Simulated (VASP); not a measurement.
# YIn (Pm-3m) in VASP: notebook

Aim: see how the results for YIn move with the level of theory and the settings. Levels: PBEsol+D3(BJ), LDA, PBEsol. Tasks: single point, relaxation of cell and atoms.

All numbers are computed with VASP 6.6.1; they aren't measurements. Logs are shortened: lines on timing, memory, paths and dates and some standing lists are left out, and cuts for length are marked.

## Step 1: The cell of the first run

It takes space group Pm-3m (No. 221, cubic). Conventional cell: a = 3.652 Å, b = 3.652 Å, c = 3.652 Å, α = 90.00°, β = 90.00°, γ = 90.00°. Y (site symmetry m-3m) has 8 In at 3.16 Å and 6 Y at 3.65 Å within 4.2 Å. Within 4.2 Å of In (site symmetry m-3m) lie 8 Y at 3.16 Å and 6 In at 3.65 Å.

## Step 2: Single point, PBEsol+D3(BJ)

INCAR reads:

```
SYSTEM = YIn
PREC = Accurate
ENCUT = 520
EDIFF = 1E-7
ISMEAR = 1
SIGMA = 0.1
LREAL = .False.
LASPH = .True.
NELM = 60
ALGO = Normal
ISIF = 2
LWAVE = .False.
LCHARG = .False.
GGA = PS
IVDW = 12
NBANDS = 19
```

KPOINTS reads:

```
Automatic mesh
0
Gamma
  6 6 6
  0 0 0
```

POSCAR reads:

```
YIn
1.0
    3.6521095228      0.0000000000      0.0000000000
    0.0000000000      3.6521095228      0.0000000000
    0.0000000000      0.0000000000      3.6521095228
Y In
1 1
Direct
    0.5000000000      0.5000000000      0.5000000000
    0.0000000000      0.0000000000      0.0000000000
```

Potentials or basis: VASP PAW PBE potentials, release 64 (Y_sv, In_d).

Started as:

```console
$ cat potpaw_PBE.64/Y_sv/POTCAR potpaw_PBE.64/In_d/POTCAR > POTCAR
$ mpirun -np 1 vasp_std > vasp.out
```

OUTCAR:

```text
SYSTEM = YIn
   PREC = Accurate
   ENCUT = 520
   EDIFF = 1E-7
   ISMEAR = 1
   LREAL = .False.
   LASPH = .True.
   NELM = 60
   ISIF = 2
   GGA = PS
   IVDW = 12
 IVDW          = 12

 ion  position               nearest neighbor table
   1  0.500  0.500  0.500-   2 3.16   2 3.16   2 3.16   2 3.16   2 3.16   2 3.16   2 3.16   2 3.16

   2  0.000  0.000  0.000-   1 3.16   1 3.16   1 3.16   1 3.16   1 3.16   1 3.16   1 3.16   1 3.16

  LATTYP: Found a simple cubic cell.
 ALAT       =     3.6521095228

  Lattice vectors:

 A1 = (   3.6521095228,   0.0000000000,   0.0000000000)
 A2 = (   0.0000000000,   3.6521095228,   0.0000000000)
 A3 = (   0.0000000000,   0.0000000000,   3.6521095228)

Analysis of symmetry for initial positions (statically):
=====================================================================
 Subroutine PRICEL returns:
 Original cell was already a primitive cell.

 Routine SETGRP: Setting up the symmetry group for a
 simple cubic supercell.

 Subroutine GETGRP returns: Found 48 space group operations
 (whereof 48 operations were pure point group operations)
 out of a pool of 48 trial point group operations.

The static configuration has the point symmetry O_h .

Analysis of symmetry for dynamics (positions and initial velocities):
=====================================================================
 Subroutine PRICEL returns:
 Original cell was already a primitive cell.

 Routine SETGRP: Setting up the symmetry group for a
 simple cubic supercell.

 Subroutine GETGRP returns: Found 48 space group operations
 (whereof 48 operations were pure point group operations)
 out of a pool of 48 trial point group operations.

The dynamic configuration has the point symmetry O_h .

 Subroutine INISYM returns: Found 48 space group operations
 (whereof 48 operations are pure point group operations),
 and found     1 'primitive' translations

----------------------------------------------------------------------------------------

                                     Primitive cell

  volume of cell :      48.7115

  direct lattice vectors                    reciprocal lattice vectors
     3.652109523  0.000000000  0.000000000     0.273814351  0.000000000  0.000000000
     0.000000000  3.652109523  0.000000000     0.000000000  0.273814351  0.000000000
     0.000000000  0.000000000  3.652109523     0.000000000  0.000000000  0.273814351

  length of vectors
[... 75 lines left out ...]
   ENCUT  =  520.0 eV  38.22 Ry    6.18 a.u.   6.79  6.79  6.79*2*pi/ulx,y,z
   NELM   =     60;   NELMIN=  2; NELMDL= -5     # of ELM steps
   EDIFF  = 0.1E-06   stopping-criterion for ELM
   LREAL  =      F    real-space projection
   EDIFFG = 0.1E-05   stopping-criterion for IOM
   NSW    =      0    number of steps for IOM
   IBRION =     -1    ionic relax: 0-MD 1-quasi-New 2-CG
   NFREE  =      0    steps in history (QN), initial steepest desc. (CG)
   ISIF   =      2    stress and relaxation
   ISYM   =      2    0-nonsym 1-usesym 2-fastsym
   POTIM  = 0.5000    time-step for ionic-motion
   TEBEG  =    0.0;   TEEND  =   0.0 temperature during run
   PSTRESS=    0.0 pullay stress
   NELECT =      24.0000    total number of electrons
   NUPDOWN=      -1.0000    fix difference up-down
   EMIN   =  10.00;   EMAX   =-10.00  energy-range for DOS
   EFERMI =   0.00;   METHOD = LEGACY
   ISMEAR =     1;   SIGMA  =   0.10  broadening in eV -4-tet -1-fermi 0-gaus
   EFERMI_NEDOS =   21; number of points for ismear=-14 and -15
   IALGO  =     38    algorithm
   IMIX   =      4    mixing-type and parameters
     AMIX     =   0.40;   BMIX     =  1.00
     AMIX_MAG =   1.60;   BMIX_MAG =  1.00
  volume/ion in A,a.u.               =      24.36       164.36
  Fermi-wavevector in a.u.,A,eV,Ry     =   1.293009  2.443432 22.747193  1.671872
  Thomas-Fermi vector in A             =   2.424681
   LORBIT       =      0    0 simple, 1 ext, 2 COOP (PROOUT), +10 PAW based schemes
   GGA     = PS    functional components
   LHFCALC =     F    Hartree Fock is set to
   AEXX    =    0.0000 exact exchange contribution
   IVDW    =    12    specifies the selected vdW correction
   LEPSILON=     F    determine dielectric tensor
   LRPA    =     F    only Hartree local field effects (RPA)
 non-spin polarized calculation
 Methfessel and Paxton  Order N= 1 SIGMA  =   0.10
  energy-cutoff  :      520.00
  volume of cell :       48.71
 maximum number of plane-waves:      1357
 NGX is ok and might be reduce to    28
   NGX = 13   NGY = 13   NGZ = 13

 number of electron      23.9999999 magnetization

 Free energy of the ion-electron system (eV)
  ---------------------------------------------------
  ext. energy  EPLUGINS =         0.00000000
  ---------------------------------------------------
  free energy    TOTEN  =       -10.88533789 eV

  energy without entropy =      -10.88409328  energy(sigma->0) =      -10.88492302

 E-fermi :   6.6011     XC(G=0): -10.7811

 val. band max:        6.4877238600   @ k =   0.3333   0.0000   0.0000
 cond. band min:       6.6118690496   @ k =   0.5000   0.0000   0.0000
 fundamental gap:      0.1241451897
 Fermi energy:         6.6011329877

 k-point     1 :       0.0000    0.0000    0.0000
  band No.  band energies     occupation
      1     -36.0315      2.00000
      2     -15.9778      2.00000
      3     -15.9778      2.00000
      4     -15.9778      2.00000
      5      -7.8852      2.00000
      6      -7.8852      2.00000
[... 417 lines left out ...]
      6      -7.8177      2.00000
[... 11 lines left out ...]
     18      11.8730      0.00000
     19      14.5416      0.00000

------------------------ aborting loop because EDIFF is reached ----------------------------------------

 Edisp (eV)   -0.89627

 E8    (eV) :    -0.6617

  FORCE on cell =-STRESS in cart. coord.  units (eV):
  Direction    XX          YY          ZZ          XY          YZ          ZX
  --------------------------------------------------------------------------------------
  -------------------------------------------------------------------------------------
  Total      -0.02310    -0.02310    -0.02310     0.00000     0.00000    -0.00000
  in kB      -0.75976    -0.75976    -0.75976     0.00000     0.00000    -0.00000
  external pressure =       -0.76 kB  Pullay stress =        0.00 kB

 VOLUME and BASIS-vectors are now :
 -----------------------------------------------------------------------------
  energy-cutoff  :      520.00
  volume of cell :       48.71
      direct lattice vectors                 reciprocal lattice vectors
     3.652109523  0.000000000  0.000000000     0.273814351  0.000000000  0.000000000
     0.000000000  3.652109523  0.000000000     0.000000000  0.273814351  0.000000000
     0.000000000  0.000000000  3.652109523     0.000000000  0.000000000  0.273814351

 POSITION                                       TOTAL-FORCE (eV/Angst)
 -----------------------------------------------------------------------------------
      1.82605      1.82605      1.82605         0.000000      0.000000      0.000000
      0.00000      0.00000      0.00000         0.000000      0.000000      0.000000
 -----------------------------------------------------------------------------------
    total drift:                               -0.000000      0.000000      0.000000

  FREE ENERGIE OF THE ION-ELECTRON SYSTEM (eV)
  ---------------------------------------------------
  free  energy   TOTEN  =       -11.7816104296 eV

  energy  without entropy=      -11.7803658157  energy(sigma->0) =      -11.78119556
```

OSZICAR:

```text
N       E                     dE             d eps       ncg     rms          rms(c)
DAV:   1     0.166853678677E+03    0.16685E+03   -0.12075E+04   776   0.151E+03
DAV:   2     0.178996850041E+01   -0.16506E+03   -0.16093E+03   774   0.363E+02
DAV:   3    -0.108589636390E+02   -0.12649E+02   -0.12420E+02  1241   0.895E+01
DAV:   4    -0.113472215057E+02   -0.48826E+00   -0.47543E+00  1092   0.130E+01
DAV:   5    -0.113612195033E+02   -0.13998E-01   -0.13976E-01  1061   0.198E+00    0.283E+01
DAV:   6    -0.109616116193E+02    0.39961E+00   -0.47621E-01   854   0.615E+00    0.179E+01
DAV:   7    -0.109024768835E+02    0.59135E-01   -0.60861E-01  1079   0.640E+00    0.279E+00
DAV:   8    -0.108868908302E+02    0.15586E-01   -0.13880E-01   843   0.291E+00    0.111E+00
DAV:   9    -0.108853029679E+02    0.15879E-02   -0.10778E-02   871   0.691E-01    0.130E-01
DAV:  10    -0.108853393630E+02   -0.36395E-04   -0.45423E-04   907   0.166E-01    0.199E-01
DAV:  11    -0.108853407300E+02   -0.13670E-05   -0.10615E-04  1093   0.693E-02    0.854E-02
DAV:  12    -0.108853374280E+02    0.33020E-05   -0.11075E-05   845   0.246E-02    0.143E-02
DAV:  13    -0.108853379207E+02   -0.49275E-06   -0.76694E-07  1002   0.586E-03    0.585E-03
DAV:  14    -0.108853378891E+02    0.31595E-07   -0.14495E-08   508   0.129E-03
   1 F= -.11781610E+02 E0= -.11781196E+02  d E =-.124461E-02
```

Run time: 35 s. Hardware: 1 thread of Intel Xeon 8259CL, shared host; peak memory 0.19 GiB.

Results:

- Free energy: -11.7816 eV
- Pressure: -0.1 GPa
- Band gap on the k mesh: zero (bands 12 and 13 overlap by 2.44 eV)
- Dispersion energy per atom: -0.448 eV

Levels at points of the mesh, in eV from the Fermi level:
```csv
k point,band 10,band 11,band 12,band 13,band 14,band 15
"(0.00, 0.00, 0.00)",-8.46,-0.43,-0.43,3.21,3.21,3.21
"(0.50, 0.00, 0.00)",-5.83,-4.36,0.01,0.62,0.62,3.80
"(0.50, 0.50, 0.00)",-5.46,-1.50,-1.50,-0.39,2.31,2.31
"(0.50, 0.50, 0.50)",-2.78,-2.78,-2.78,-2.42,4.15,4.15
```

Caveat: the PAW data sets were made with another functional, which shifts forces and pressure a little; spin-orbit coupling is left out, which moves the levels of the heavy elements.

## Step 3: Single point, LDA

This run uses another cell than the first one, of 24.52 Å³/atom.

INCAR reads:

```
PREC     = Accurate       # precision mode
ENCUT    = 520            # plane-wave cutoff, eV
EDIFF    = 1E-6           # SCF threshold, eV
ISMEAR   = 1              # smearing method
SIGMA    = 0.1            # smearing width, eV
LREAL    = F              # projectors in reciprocal space
LASPH    = T              # aspherical terms in the spheres
NELM     = 60             # most SCF steps
ALGO     = Normal         # electronic algorithm
ISIF     = 2              # what is computed and relaxed
LWAVE    = F              # write WAVECAR
LCHARG   = F              # write CHGCAR
NBANDS   = 19             # bands
```

KPOINTS reads:

```
Automatic mesh
0
Gamma
  6 6 6
```

POSCAR reads:

```
YIn
1.0
    3.6605444340      0.0000000000      0.0000000000
    0.0000000000      3.6605444340      0.0000000000
    0.0000000000      0.0000000000      3.6605444340
Y In
1 1
Direct
    0.5000000000      0.5000000000      0.5000000000
    0.0000000000      0.0000000000      0.0000000000
```

Potentials or basis: VASP PAW LDA potentials, release 64 (Y_sv, In_d).

Started as:

```console
$ cat potpaw_LDA.64/Y_sv/POTCAR potpaw_LDA.64/In_d/POTCAR > POTCAR
$ mpirun -np 1 vasp_std > vasp.out
```

Run time: 27 s. Hardware: 1 thread of Intel Xeon 8259CL, shared host; peak memory 0.16 GiB.

The run converged. Its results:

| Property | Result |
| --- | --- |
| Free energy | -11.3335 eV |
| Pressure | 0.1 GPa |
| Band gap on the k mesh | zero (bands 12 and 13 overlap by 2.54 eV) |

Levels at points of the mesh, in eV from the Fermi level:
| k point | band 10 | band 11 | band 12 | band 13 | band 14 | band 15 |
| --- | --- | --- | --- | --- | --- | --- |
| (0.00, 0.00, 0.00) | -8.42 | -0.41 | -0.41 | 3.18 | 3.18 | 3.18 |
| (0.50, 0.00, 0.00) | -5.84 | -4.31 | 0.02 | 0.59 | 0.59 | 3.73 |
| (0.50, 0.50, 0.00) | -5.48 | -1.46 | -1.46 | -0.38 | 2.27 | 2.27 |
| (0.50, 0.50, 0.50) | -2.75 | -2.75 | -2.75 | -2.52 | 4.20 | 4.20 |

Caveat: spin-orbit coupling is left out, which moves the levels of the heavy elements.

(Continued in part 2 of 2.)

The gap in the log of VASP goes by the Fermi energy; the results here count the filled bands.